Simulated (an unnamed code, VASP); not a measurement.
# NiO in two plane-wave programs, part 2 of 2

One calculation is typed for both programs; each brings its own data sets and cutoff. How far apart do they land?  The cell comes out of the VASP series on this material, whose earlier steps may have relaxed, scaled or displaced it; both programs get it as it stands.

VASP 6.6.1 and the unnamed code.

So far: The starting structure; the unnamed code: relaxation of cell and atoms, LDA.

**3. VASP: relaxation of cell and atoms, LDA**

Level of this step: LDA, spin-polarised from an antiferromagnetic start; plane waves and PAW (Ni, O) (VASP).

The same cell, functional (in two slightly different forms), mesh and smearing now go to VASP, with its own data sets and cutoff.

Lines of VASP's logs that name or quote its potential files are left out.

Contents of INCAR:

```
SYSTEM = NiO
PREC = Accurate
ENCUT = 520
EDIFF = 1E-06
NELM = 100
ISMEAR = 0
SIGMA = 0.03
LREAL = .FALSE.
ALGO = Normal
GGA = CA
NBANDS = 24
ISPIN = 2
MAGMOM = 1 -1 0 0
LMAXMIX = 4
LORBIT = 11
LWAVE = .FALSE.
LCHARG = .FALSE.
KPAR = 4
IBRION = 2
NSW = 50
ISIF = 3
EDIFFG = -0.006
```

Contents of POSCAR:

```
NiO
1.0
    0.0000000000      2.0395835062      2.0395835062
    2.0395835062      0.0000000000      2.0395835062
    4.0427054572      4.0427054572      0.0364615553
Ni O
2 2
Direct
    0.0000000000      0.0000000000      0.0000000000
    0.0000000000      0.0000000000      0.5000000000
    0.5000000000      0.5000000000      0.2500000000
    0.5000000000      0.5000000000      0.7500000000
```

Contents of KPOINTS:

```
Automatic mesh
0
Gamma
8 8 8
0 0 0
```

The projector-augmented-wave data sets are Ni and O (LDA family, release 64).

Run with:

```bash
$ mpirun -np 4 vasp_std
```

Numbers of over 12 decimals in the logs are rounded to 6 here.

Output:

```text
[banner, memory and clock lines left out]
running    4 mpi-ranks, on    1 nodes
 distrk:  each k-point on    1 cores,    4 groups
 distr:  one band on    1 cores,    1 groups

 POSCAR found type information on POSCAR NiO
 POSCAR found :  2 types and       4 ions
 LDA part: xc-table for (Slater(with rela. corr.)+CA(PZ))
 , standard interpolation
 POSCAR, INCAR and KPOINTS ok, starting setup
 FFT: planning ... GRIDC
 FFT: planning ... GRID_SOFT
 FFT: planning ... GRID
 WAVECAR not read
 entering main loop
       N       E                     dE             d eps       ncg     rms          rms(c)
DAV:   1     0.238598453555E+03    0.23860E+03   -0.15193E+04  6520   0.181E+03
DAV:   2    -0.937066182386E+01   -0.24797E+03   -0.22549E+03  6672   0.367E+02
DAV:   3    -0.307657412201E+02   -0.21395E+02   -0.20357E+02  7336   0.123E+02
DAV:   4    -0.311558419576E+02   -0.39010E+00   -0.38929E+00  6976   0.170E+01
DAV:   5    -0.311663153958E+02   -0.10473E-01   -0.10473E-01  7736   0.267E+00    0.220E+01
DAV:   6    -0.286594516390E+02    0.25069E+01   -0.19531E+01  8144   0.885E+01    0.213E+01
DAV:   7    -0.270761059851E+02    0.15833E+01   -0.52280E+00  7488   0.660E+01    0.977E+00
DAV:   8    -0.270528959316E+02    0.23210E-01   -0.80314E-01  7768   0.975E+00    0.556E+00
DAV:   9    -0.270221300632E+02    0.30766E-01   -0.47433E-02 10448   0.536E+00    0.114E+00
DAV:  10    -0.270258588765E+02   -0.37288E-02   -0.21927E-02  8240   0.249E+00    0.522E-01
DAV:  11    -0.270257781362E+02    0.80740E-04   -0.49504E-03  8792   0.195E+00    0.800E-02
DAV:  12    -0.270258988061E+02   -0.12067E-03   -0.12434E-03  6592   0.300E-01    0.541E-02
DAV:  13    -0.270258934132E+02    0.53929E-05   -0.40923E-05  9520   0.651E-02    0.220E-02
DAV:  14    -0.270258947681E+02   -0.13550E-05   -0.63436E-06  7744   0.456E-02    0.121E-02
DAV:  15    -0.270258945845E+02    0.18364E-06   -0.98528E-07  3648   0.257E-02
   1 F= -.27025895E+02 E0= -.27025895E+02  d E =-.270259E+02  mag=    -0.0000
 curvature:   0.00 expect dE= 0.000E+00 dE for cont linesearch  0.000E+00
 trial: gam= 0.00000 g(F)=  0.149E-58 g(S)=  0.174E-05 ort = 0.000E+00 (trialstep = 0.100E+01)
 search vector abs. value=  0.174E-05
 reached required accuracy - stopping structural energy minimisation
```

From OUTCAR (step 3):

```text
ion  position               nearest neighbor table
   1  0.000  0.000  0.000-   4 2.03   3 2.03   4 2.03   3 2.03   4 2.03   3 2.03   2 2.86   2 2.86
                             2 2.86   2 2.86   2 2.86   2 2.86
   2  0.000  0.000  0.500-   3 2.03   4 2.03   4 2.03   3 2.03   4 2.03   3 2.03   1 2.86   1 2.86
                             1 2.86   1 2.86   1 2.86   1 2.86
   3  0.500  0.500  0.250-   1 2.03   2 2.03   2 2.03   1 2.03   2 2.03   1 2.03
   4  0.500  0.500  0.750-   2 2.03   1 2.03   2 2.03   1 2.03   2 2.03   1 2.03

  LATTYP: Found a trigonal (rhomboedric) cell.
 ALAT       =     4.9364422932
 COS(alpha) =     0.8292916151

 Subroutine GETGRP returns: Found 12 space group operations
 (whereof 12 operations were pure point group operations)

The static configuration has the point symmetry D_3d.

 Found     65 irreducible k-points:

   k-points           NKPTS =     65   k-points in BZ     NKDIM =     65   number of bands    NBANDS=     24

   dimension x,y,z NGX =    24 NGY =   24 NGZ =   48
   dimension x,y,z NGXF=    48 NGYF=   48 NGZF=   96

   ENCUT  =  520.0 eV  38.22 Ry    6.18 a.u.   5.36  5.36 10.63*2*pi/ulx,y,z

   NELECT =      32.0000    total number of electrons

 k-points in reciprocal lattice and weights: Automatic mesh
   0.00000000  0.00000000  0.00000000       0.002
   0.12500000  0.00000000 -0.00000000       0.012
   0.25000000  0.00000000 -0.00000000       0.012
   0.37500000  0.00000000  0.00000000       0.012
   0.50000000  0.00000000 -0.00000000       0.006
   0.12500000  0.12500000  0.00000000       0.012
   0.25000000  0.12500000 -0.00000000       0.023
   0.37500000  0.12500000  0.00000000       0.023
   0.50000000  0.12500000 -0.00000000       0.023
[...]
0.00000000  0.00000000  0.50000000       0.002
   0.50000000  0.00000000  0.50000000       0.006

 average (electrostatic) potential at core
       1 -82.5547       2 -82.5547       3 -68.6829       4 -68.6829

 E-fermi :   8.7096

 spin component 1
 k-point     1 :       0.0000    0.0000    0.0000
  band No.  band energies     occupation
    ...
     12       6.7476      1.00000
     13       6.7476      1.00000
     14       7.7363      1.00000
     15       7.7363      1.00000
     16       8.1460      1.00000
     17      10.3570      0.00000
     18      10.3570      0.00000
     19      11.0611      0.00000
     20      14.5154      0.00000
     21      19.8661      0.00000
    ...

 k-point     2 :       0.1250    0.0000   -0.0000
  band No.  band energies     occupation
    ...
     12       7.4157      1.00000
     13       7.4818      1.00000
     14       7.7028      1.00000
     15       7.9250      1.00000
     16       8.1159      1.00000
     17       9.9124      0.00000
     18       9.9819      0.00000
     19      12.0293      0.00000
     20      15.5010      0.00000
     21      19.6050      0.00000
    ...

 k-point     3 :       0.2500    0.0000   -0.0000
  band No.  band energies     occupation
    ...
     12       7.4365      1.00000
     13       7.7263      1.00000
     14       8.0578      1.00000
     15       8.4382      1.00000
     16       8.5138      1.00000
     17       9.4559      0.00000
     18       9.5248      0.00000
     19      13.7034      0.00000
     20      16.8805      0.00000
     21      19.1764      0.00000
    ...

 k-point     4 :       0.3750    0.0000    0.0000
  band No.  band energies     occupation
    ...
     12       7.5823      1.00000
     13       7.6714      1.00000
     14       8.0867      1.00000
     15       8.1482      1.00000
     16       8.2410      1.00000
     17      10.0469      0.00000
     18      10.0851      0.00000
     19      14.6176      0.00000
     20      16.2114      0.00000
     21      19.7744      0.00000
    ...

 k-point     5 :       0.5000    0.0000   -0.0000
  band No.  band energies     occupation
    ...
     12       7.4125      1.00000
     13       7.7370      1.00000
     14       8.0346      1.00000
     15       8.1436      1.00000
     16       8.2921      1.00000
     17      10.3660      0.00000
     18      10.3871      0.00000
     19      14.6472      0.00000
     20      15.6292      0.00000
     21      19.6360      0.00000
    ...

 k-point     6 :       0.1250    0.1250    0.0000
  band No.  band energies     occupation
    ...
     12       7.0590      1.00000
     13       7.4663      1.00000
     14       7.7086      1.00000
     15       7.9540      1.00000
     16       8.0563      1.00000
     17       9.4915      0.00000
     18      10.3117      0.00000
     19      12.4612      0.00000
     20      15.4555      0.00000
     21      19.7755      0.00000
    ...

  Total       -0.0058318     -0.0058318     -0.0058318      0.0026658     -0.0026658     -0.0026658
  in kB       -0.2790570     -0.2790570     -0.2790570      0.1275617     -0.1275617     -0.1275617
  external PRESSURE =      -0.2790570 kB  Pullay stress =       0.0000000 kB

  energy-cutoff  :      520.00
  volume of cell :       33.48
      direct lattice vectors                 reciprocal lattice vectors
     0.000000000  2.039583506  2.039583506    -0.246258605  0.244037574  0.246258605
     2.039583506  0.000000000  2.039583506     0.244037574 -0.246258605  0.246258605
     4.042705457  4.042705457  0.036461555     0.124239818  0.124239818 -0.124239818

 POSITION                                       TOTAL-FORCE (eV/Angst)
 -----------------------------------------------------------------------------------
      0.00000      0.00000      0.00000         0.000000      0.000000      0.000000
      2.02135      2.02135      0.01823        -0.000000     -0.000000      0.000000
      2.03047      2.03047      2.04870        -0.000000     -0.000000     -0.000000
      4.05182      4.05182      2.06693         0.000000      0.000000     -0.000000
 -----------------------------------------------------------------------------------
    total drift:                                0.000000     -0.000000     -0.000000

  FREE ENERGIE OF THE ION-ELECTRON SYSTEM (eV)
  ---------------------------------------------------
  free  energy   TOTEN  =       -27.0258945845 eV

  energy  without entropy=      -27.0258945845  energy(sigma->0) =      -27.02589458

 reached required accuracy - stopping structural energy minimisation

 total charge
# of ion       s       p       d       tot
------------------------------------------
    1        0.362   0.476   8.379   9.217
    2        0.362   0.476   8.379   9.217
    3        1.553   3.412   0.000   4.965
    4        1.553   3.412   0.000   4.965
--------------------------------------------------
tot          3.832   7.775  16.758  28.364

 magnetization (x)
# of ion       s       p       d       tot
------------------------------------------
    1       -0.011  -0.014   1.111   1.086
    2        0.011   0.014  -1.111  -1.086
    3        0.000   0.000   0.000   0.000
    4        0.000   0.000   0.000   0.000
--------------------------------------------------
tot          0.000   0.000   0.000   0.000

[... 1 further part left out ...]
```

CONTCAR:

```
NiO
   1.00000000000000
     0.0000000000000000    2.0395835062000001    2.0395835062000001
     2.0395835062000001    0.0000000000000000    2.0395835062000001
     4.0427054572000003    4.0427054572000003    0.0364615553000000
  Ni              O
     2     2
Direct
     0.0000000000000000    0.0000000000000000    0.0000000000000000
     0.0000000000000000    0.0000000000000000    0.5000000000000000
     0.5000000000000000    0.5000000000000000    0.2500000000000000
     0.5000000000000000    0.5000000000000000    0.7500000000000000
```

The magnetic state follows from one typed start and may not be the lowest. The gap is read on the k-mesh alone, so it is an upper bound where the band edges lie off the mesh. The run keeps the 12 symmetry operations of its start, so it cannot find a distortion of lower symmetry.

**4. Side by side**

Known differences besides the PAW data sets themselves: the two LDA forms differ slightly; both relaxations stop at a tolerance, which leaves soft axes loose, and VASP keeps its plane-wave basis; the data sets hold 48 valence electrons in the unnamed code (default PAW (the set named soft_2) files) and 32 in VASP; the cutoff is 420 eV in the unnamed code and 520 eV in VASP; the unnamed code makes its cores anew for this functional, VASP keeps those of its LDA data sets; the unnamed code adds a Pulay correction to the stress that steers its cell, VASP none; site moments are counted in spheres of each program's own size. Total energies have different zeros and are not compared.

Both answers:

```csv
quantity,unnamed code,VASP,difference
volume (Å³),33.50,33.48,+0.05 %
"edge a after relaxation, in the typed setting (Å)",2.885,2.884,+0.02 %
"edge c after relaxation, in the typed setting (Å)",5.718,5.717,+0.01 %
moment on Ni1 (μB),1.14,1.09,+0.06
moment on Ni2 (μB),-1.14,-1.09,-0.06
```

The walks stopped with 0.00 GPa left in the unnamed code and -0.03 GPa in VASP; each walk ends within a tolerance, so the volume difference is uncertain by about these residues over the bulk modulus, most in soft cells.

**5. Summary of results**

```json
{"difference in volume (relaxation of cell and atoms, LDA)": "0.047 %"}
```

What this shows: The difference in volume is 0.047 % (relaxation of cell and atoms, LDA), within the 1.2 % picked in this series as the mark of a large difference, as far as the stopping tolerances let one tell. Differences of this kind measure data sets and numerical settings, not the functional's error against experiment.

[Lines on the potential files, build, host, timing and source positions are cut from VASP's logs without a mark.]

[Logs are printed without paths, hosts, clocks, repeated set-up lines and the standing remarks that a program may print on its own settings, such as how far it seeks lower states.]

[Hosts, paths, dates, database ids (printed as entryN), source tags and the programs' standing remarks are cut or masked in the printed files.]
